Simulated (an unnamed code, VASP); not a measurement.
# One calculation of KRuN, two programs

Contents of INCAR:

```
SYSTEM = KRuN
PREC = Accurate
ENCUT = 520
EDIFF = 1E-7
ISMEAR = -1
SIGMA = 0.05
LREAL = .FALSE.
LASPH = .TRUE.
NELM = 80
ALGO = Normal
ISIF = 2
LWAVE = .FALSE.
LCHARG = .FALSE.
GGA = PE
NBANDS = 21
```

File KPOINTS:

```
Automatic mesh
0
G
  9 9 5
  0 0 0
```

POSCAR

```
KRuN
1.0
    2.8599182583     -1.6564299838      0.0000000000
    2.8599182583      1.6564299838      0.0000000000
   -1.9040494965      0.0000000000      5.6399977712
Ru K N
1 1 1
Direct
    0.4229420000      0.4229420000      0.5454880000
    0.9277120000      0.9277120000      0.0591830000
    0.7313450000      0.7313450000      0.4683280000
```

The input input.yaml:

```yaml
crystal:
  lattice:
    - [2.8599182583, -1.6564299838, 0.0]
    - [2.8599182583, 1.6564299838, 0.0]
    - [-1.9040494965, 0.0, 5.6399977712]
  atoms:
    - { symbol: Ru, position: [0.422942, 0.422942, 0.545488] }
    - { symbol: K, position: [0.927712, 0.927712, 0.059183] }
    - { symbol: "N", position: [0.731345, 0.731345, 0.468328] }
hamiltonian:
  xc: pbe
  pseudopotentials: { kind: paw }
kpoints:
  mp_grid: { grid: [9, 9, 5] }
scf:
  occupations: { method: fermi_dirac, width: 0.05 }
output:
  forces: true
  stress: true
  eigenvalues: true
```

Change from the starting cell: volume scaled by 1.02.

Alike in both runs: task single point; functional PBE; k mesh 9 × 9 × 5; occupations fermi-dirac, width 0.05 eV; no spin polarisation.

|  | VASP | unnamed code |
| --- | --- | --- |
| version | VASP 6.6.1 | unnamed code |
| potentials or method | VASP PAW PBE potentials, release 64 (Ru_pv, K_sv, N) | unnamed-code PAW |
| plane-wave cutoff (eV) | 520 | 420 |
| valence electrons in the cell | 28 | 30 |

VASP gave:

| Quantity | Value |
| --- | --- |
| gap on the k mesh at the Fermi level (eV) | 0.57 |
| least direct gap on the mesh (eV) | 1.20 |
| pressure (GPa) | -3.0 |
| largest component of the traceless stress (GPa) | 1.72 |
| rms of the force components (eV/Å) | 0.137 |

**Question.** Which values does the unnamed code return?

**Answer.** gap on the k mesh at the Fermi level (eV): 0.57; least direct gap on the mesh (eV): 1.20; pressure (GPa): -3.1; largest component of the traceless stress (GPa): 1.78; rms of the force components (eV/Å): 0.140.

Atom by atom the forces differ by 0.005 eV/Å (rms over components). The two sets of potentials don't hold the same shells in valence.

Caveats: an odd mesh through Γ misses points on the zone boundary, where band edges often lie (VASP); odd divisions of the mesh miss points on the zone boundary, where band edges often lie, so the gap on the mesh can be too wide (unnamed code).

Time and hardware:

|  | VASP | unnamed code |
| --- | --- | --- |
| wall time | not given | 4.8 s |
| run on | 1 core | 2 threads |
| processor | AMD EPYC 7R43 (Zen 3) | Arm Neoverse V1 |
| launch command | `mpirun -np 1 vasp_std > vasp.out` | `dft run input.yaml --threads 2 --pin off --max-ram 5120MiB --backend cpu --events-out ev --progress --plain --runs-dir out` |

Each run was timed once on a shared host, so it is rough. A time includes anything else that the run computed. The unnamed code was a development build. These times show the scale of the cost.
